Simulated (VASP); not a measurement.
# SnO2 (Cassiterite) (P4_2/mnm) in VASP: a series of runs

Aim: see how the results for SnO2 (Cassiterite) move with the level of theory and the settings. Levels: LDA, PBEsol, r2SCAN. Tasks: single point.

Everything below comes from runs of VASP 6.6.1. Logs are shortened: lines on timing, memory, paths and dates and some standing lists are left out, and cuts for length are marked.

### 1 The crystal as given

The structure is tetragonal, space group P4_2/mnm (No. 136). The conventional cell has a = 4.738 Å, b = 4.738 Å, c = 3.187 Å, α = 90.00°, β = 90.00°, γ = 90.00°. Sn (site symmetry mmm) has 6 O at 2.05 to 2.06 Å as nearest neighbours. O (site symmetry m2m) is surrounded by 3 Sn at 2.05 to 2.06 Å.

### 2 Single point, LDA

Input file INCAR:

```
ALGO = Normal ; EDIFF = 1E-6
ENCUT = 520 ; ISIF = 2
ISMEAR = 0 ; LASPH = True
LCHARG = True ; LELF = True
LREAL = False ; LUSENCCL = False
LVHAR = True ; LWAVE = False
NBANDS = 35 ; NELM = 60
PREC = Accurate ; SIGMA = 0.01
```

Input file KPOINTS:

```
k-points
0
Gamma
  4 4 6
```

Input file POSCAR:

```
SnO2
1.0
    4.7380000000      0.0000000000      0.0000000000
    0.0000000000      4.7380000000      0.0000000000
    0.0000000000      0.0000000000      3.1865000000
Sn O
2 4
Direct
    0.0000000000      0.0000000000      0.0000000000
    0.5000000000      0.5000000000      0.5000000000
    0.3057658658      0.3057658658      0.0000000000
    0.1942341342      0.8057658658      0.5000000000
    0.6942341342      0.6942341342      0.0000000000
    0.8057658658      0.1942341342      0.5000000000
```

Potentials or basis: VASP PAW LDA potentials, release 64 (Sn_d, O).

Command:

```bash
$ cat potpaw_LDA.64/Sn_d/POTCAR potpaw_LDA.64/O/POTCAR > POTCAR
$ mpirun -np 1 vasp_std > vasp.out
```

OUTCAR:

```text
EDIFF = 1E-6
   ENCUT = 520
   ISIF = 2
   ISMEAR = 0
   LASPH = True
   LREAL = False
   NELM = 60
   PREC = Accurate

 ion  position               nearest neighbor table
   1  0.000  0.000  0.000-   3 2.05   5 2.05   4 2.06   6 2.06   4 2.06   6 2.06   2 3.71   2 3.71
                             2 3.71   2 3.71   2 3.71   2 3.71   2 3.71   2 3.71
   2  0.500  0.500  0.500-   4 2.05   6 2.05   5 2.06   3 2.06   3 2.06   5 2.06   1 3.71   1 3.71
                             1 3.71   1 3.71   1 3.71   1 3.71   1 3.71   1 3.71
   3  0.306  0.306  0.000-   1 2.05   2 2.06   2 2.06
   4  0.194  0.806  0.500-   2 2.05   1 2.06   1 2.06
   5  0.694  0.694  0.000-   1 2.05   2 2.06   2 2.06
   6  0.806  0.194  0.500-   2 2.05   1 2.06   1 2.06

  LATTYP: Found a simple tetragonal cell.
 ALAT       =     4.7380000000
 C/A-ratio  =     0.6725411566

  Lattice vectors:

 A1 = (   4.7380000000,   0.0000000000,   0.0000000000)
 A2 = (   0.0000000000,   4.7380000000,   0.0000000000)
 A3 = (   0.0000000000,   0.0000000000,   3.1865000000)

Analysis of symmetry for initial positions (statically):
=====================================================================
 Subroutine PRICEL returns:
 Original cell was already a primitive cell.

 Routine SETGRP: Setting up the symmetry group for a
 simple tetragonal supercell.

 Subroutine GETGRP returns: Found 16 space group operations
 (whereof  8 operations were pure point group operations)
 out of a pool of 16 trial point group operations.

The static configuration has the point symmetry D_2h.
 The point group associated with its full space group is D_4h.

Analysis of symmetry for dynamics (positions and initial velocities):
=====================================================================
 Subroutine PRICEL returns:
 Original cell was already a primitive cell.

 Routine SETGRP: Setting up the symmetry group for a
 simple tetragonal supercell.

 Subroutine GETGRP returns: Found 16 space group operations
 (whereof  8 operations were pure point group operations)
 out of a pool of 16 trial point group operations.

The dynamic configuration has the point symmetry D_2h.
 The point group associated with its full space group is D_4h.

 Subroutine INISYM returns: Found 16 space group operations
 (whereof  8 operations are pure point group operations),
 and found     1 'primitive' translations

----------------------------------------------------------------------------------------

                                     Primitive cell

[... 102 lines left out ...]
   NFREE  =      0    steps in history (QN), initial steepest desc. (CG)
   ISIF   =      2    stress and relaxation
   ISYM   =      2    0-nonsym 1-usesym 2-fastsym
   POTIM  = 0.5000    time-step for ionic-motion
   TEBEG  =    0.0;   TEEND  =   0.0 temperature during run
   PSTRESS=    0.0 pullay stress
   NELECT =      52.0000    total number of electrons
   NUPDOWN=      -1.0000    fix difference up-down
   EMIN   =  10.00;   EMAX   =-10.00  energy-range for DOS
   EFERMI =   0.00;   METHOD = LEGACY
   ISMEAR =     0;   SIGMA  =   0.01  broadening in eV -4-tet -1-fermi 0-gaus
   EFERMI_NEDOS =   21; number of points for ismear=-14 and -15
   IALGO  =     38    algorithm
   IMIX   =      4    mixing-type and parameters
     AMIX     =   0.40;   BMIX     =  1.00
     AMIX_MAG =   1.60;   BMIX_MAG =  1.00
  volume/ion in A,a.u.               =      11.92        80.45
  Fermi-wavevector in a.u.,A,eV,Ry     =   1.472000  2.781677 29.480903  2.166785
  Thomas-Fermi vector in A             =   2.587068
   LORBIT       =      0    0 simple, 1 ext, 2 COOP (PROOUT), +10 PAW based schemes
   GGA     = CA    functional components
   LHFCALC =     F    Hartree Fock is set to
   AEXX    =    0.0000 exact exchange contribution
   IVDW    =     0    specifies the selected vdW correction
   LEPSILON=     F    determine dielectric tensor
   LRPA    =     F    only Hartree local field effects (RPA)
 non-spin polarized calculation
 Gauss-broadening in eV      SIGMA  =   0.01
  energy-cutoff  :      520.00
  volume of cell :       71.53
 maximum number of plane-waves:      1992
 NGX is ok and might be reduce to    36
   NGX = 17   NGY = 17   NGZ = 11

 number of electron      51.9999990 magnetization

 Free energy of the ion-electron system (eV)
  ---------------------------------------------------
  ext. energy  EPLUGINS =         0.00000000
  ---------------------------------------------------
  free energy    TOTEN  =       -42.27947859 eV

  energy without entropy =      -42.27947859  energy(sigma->0) =      -42.27947859

 E-fermi :   5.9265     XC(G=0): -11.8014

 val. band max:        5.8711115863   @ k =   0.0000   0.0000   0.0000
 cond. band min:       7.0109180263   @ k =   0.0000   0.0000   0.0000
 fundamental gap:      1.1398064400
 Fermi energy:         5.9265064719

 k-point     1 :       0.0000    0.0000    0.0000
  band No.  band energies     occupation
      1     -15.1438      2.00000
      2     -14.3794      2.00000
      3     -14.1079      2.00000
      4     -14.0873      2.00000
      5     -14.0873      2.00000
      6     -14.0054      2.00000
[... 901 lines left out ...]
     34      16.7754      0.00000
     35      18.7359      0.00000

------------------------ aborting loop because EDIFF is reached ----------------------------------------

  FORCE on cell =-STRESS in cart. coord.  units (eV):
  Direction    XX          YY          ZZ          XY          YZ          ZX
  --------------------------------------------------------------------------------------
  -------------------------------------------------------------------------------------
  Total       -0.1570818     -0.1570818      0.3205177      0.0000000      0.0000000      0.0000000
  in kB       -3.5182964     -3.5182964      7.1789107      0.0000000      0.0000000      0.0000000
  external PRESSURE =       0.0474393 kB  Pullay stress =       0.0000000 kB

 VOLUME and BASIS-vectors are now :
 -----------------------------------------------------------------------------
  energy-cutoff  :      520.00
  volume of cell :       71.53
      direct lattice vectors                 reciprocal lattice vectors
     4.738000000  0.000000000  0.000000000     0.211059519  0.000000000  0.000000000
     0.000000000  4.738000000  0.000000000     0.000000000  0.211059519  0.000000000
     0.000000000  0.000000000  3.186500000     0.000000000  0.000000000  0.313823945

 POSITION                                       TOTAL-FORCE (eV/Angst)
 -----------------------------------------------------------------------------------
      0.00000      0.00000      0.00000         0.000000      0.000000      0.000000
      2.36900      2.36900      1.59325         0.000000      0.000000      0.000000
      1.44872      1.44872      0.00000         0.018805      0.018805      0.000000
      0.92028      3.81772      1.59325        -0.018805      0.018805      0.000000
      3.28928      3.28928      0.00000        -0.018805     -0.018805      0.000000
      3.81772      0.92028      1.59325         0.018805     -0.018805      0.000000
 -----------------------------------------------------------------------------------
    total drift:                                0.000000      0.000000      0.000000

  FREE ENERGIE OF THE ION-ELECTRON SYSTEM (eV)
  ---------------------------------------------------
  free  energy   TOTEN  =       -42.2794785921 eV

  energy  without entropy=      -42.2794785921  energy(sigma->0) =      -42.27947859
```

OSZICAR:

```text
N       E                     dE             d eps       ncg     rms          rms(c)
DAV:   1     0.623025554829E+03    0.62303E+03   -0.25652E+04  1879   0.232E+03
DAV:   2     0.529029853225E+02   -0.57012E+03   -0.53744E+03  1800   0.609E+02
DAV:   3    -0.431640256528E+02   -0.96067E+02   -0.94501E+02  1804   0.208E+02
DAV:   4    -0.483056393815E+02   -0.51416E+01   -0.51020E+01  2121   0.513E+01
DAV:   5    -0.484384920921E+02   -0.13285E+00   -0.13266E+00  2114   0.880E+00    0.158E+01
DAV:   6    -0.423478996911E+02    0.60906E+01   -0.16931E+01  2627   0.640E+01    0.641E+00
DAV:   7    -0.423738170292E+02   -0.25917E-01   -0.19616E+00  1935   0.782E+00    0.319E+00
DAV:   8    -0.422940381550E+02    0.79779E-01   -0.21183E-01  2583   0.417E+00    0.726E-01
DAV:   9    -0.422793433962E+02    0.14695E-01   -0.31983E-02  2783   0.297E+00    0.128E-01
DAV:  10    -0.422794656746E+02   -0.12228E-03   -0.33343E-03  2273   0.465E-01    0.483E-02
DAV:  11    -0.422794781458E+02   -0.12471E-04   -0.12962E-04  2664   0.125E-01    0.210E-02
DAV:  12    -0.422794811125E+02   -0.29667E-05   -0.13714E-05  2083   0.246E-02    0.133E-02
DAV:  13    -0.422794785271E+02    0.25855E-05   -0.86680E-06  2104   0.414E-02    0.174E-03
DAV:  14    -0.422794785921E+02   -0.65002E-07   -0.72001E-07  1075   0.754E-03
   1 F= -.42279479E+02 E0= -.42279479E+02  d E =-.276963E-17
```

Wall time 89 s (1 × NVIDIA H100 80GB with 1 thread of AMD EPYC 7R13 (Zen 3), shared host); peak memory 1.2 GiB.

What came out:

| Property | Result |
| --- | --- |
| Free energy | -42.2795 eV |
| Pressure | 0.0 GPa |
| Largest force | 0.027 eV/Å |
| Band gap on the k mesh | 1.14 eV, direct |

Forces on the atoms (eV/Å):
```
Sn   0.000  0.000  0.000
Sn   0.000  0.000  0.000
O    0.019  0.019  0.000
O   -0.019  0.019  0.000
O   -0.019 -0.019  0.000
O    0.019 -0.019  0.000
```

Levels at points of the mesh, in eV from the valence-band top:
| k point | band 23 | band 24 | band 25 | band 26 | band 27 | band 28 | band 29 | band 30 |
| --- | --- | --- | --- | --- | --- | --- | --- | --- |
| (0.00, 0.00, 0.00) | -1.27 | -0.81 | -0.81 | 0.00 | 1.14 | 5.96 | 6.07 | 6.07 |
| (0.50, 0.00, 0.00) | -1.23 | -1.23 | -0.65 | -0.65 | 4.30 | 4.30 | 6.84 | 6.84 |
| (0.50, 0.50, 0.00) | -1.36 | -1.36 | -0.92 | -0.92 | 4.70 | 4.70 | 7.31 | 7.31 |
| (0.00, 0.00, 0.50) | -1.72 | -1.72 | -1.28 | -1.28 | 6.01 | 6.01 | 9.48 | 9.48 |
| (0.50, 0.00, 0.50) | -1.13 | -1.13 | -0.74 | -0.74 | 6.28 | 6.28 | 7.83 | 7.83 |
| (0.50, 0.50, 0.50) | -0.99 | -0.99 | -0.85 | -0.85 | 4.65 | 4.65 | 8.62 | 8.62 |

Caveat: spin-orbit coupling is left out, which moves the levels of the heavy elements.

[end of part 1 of 2]
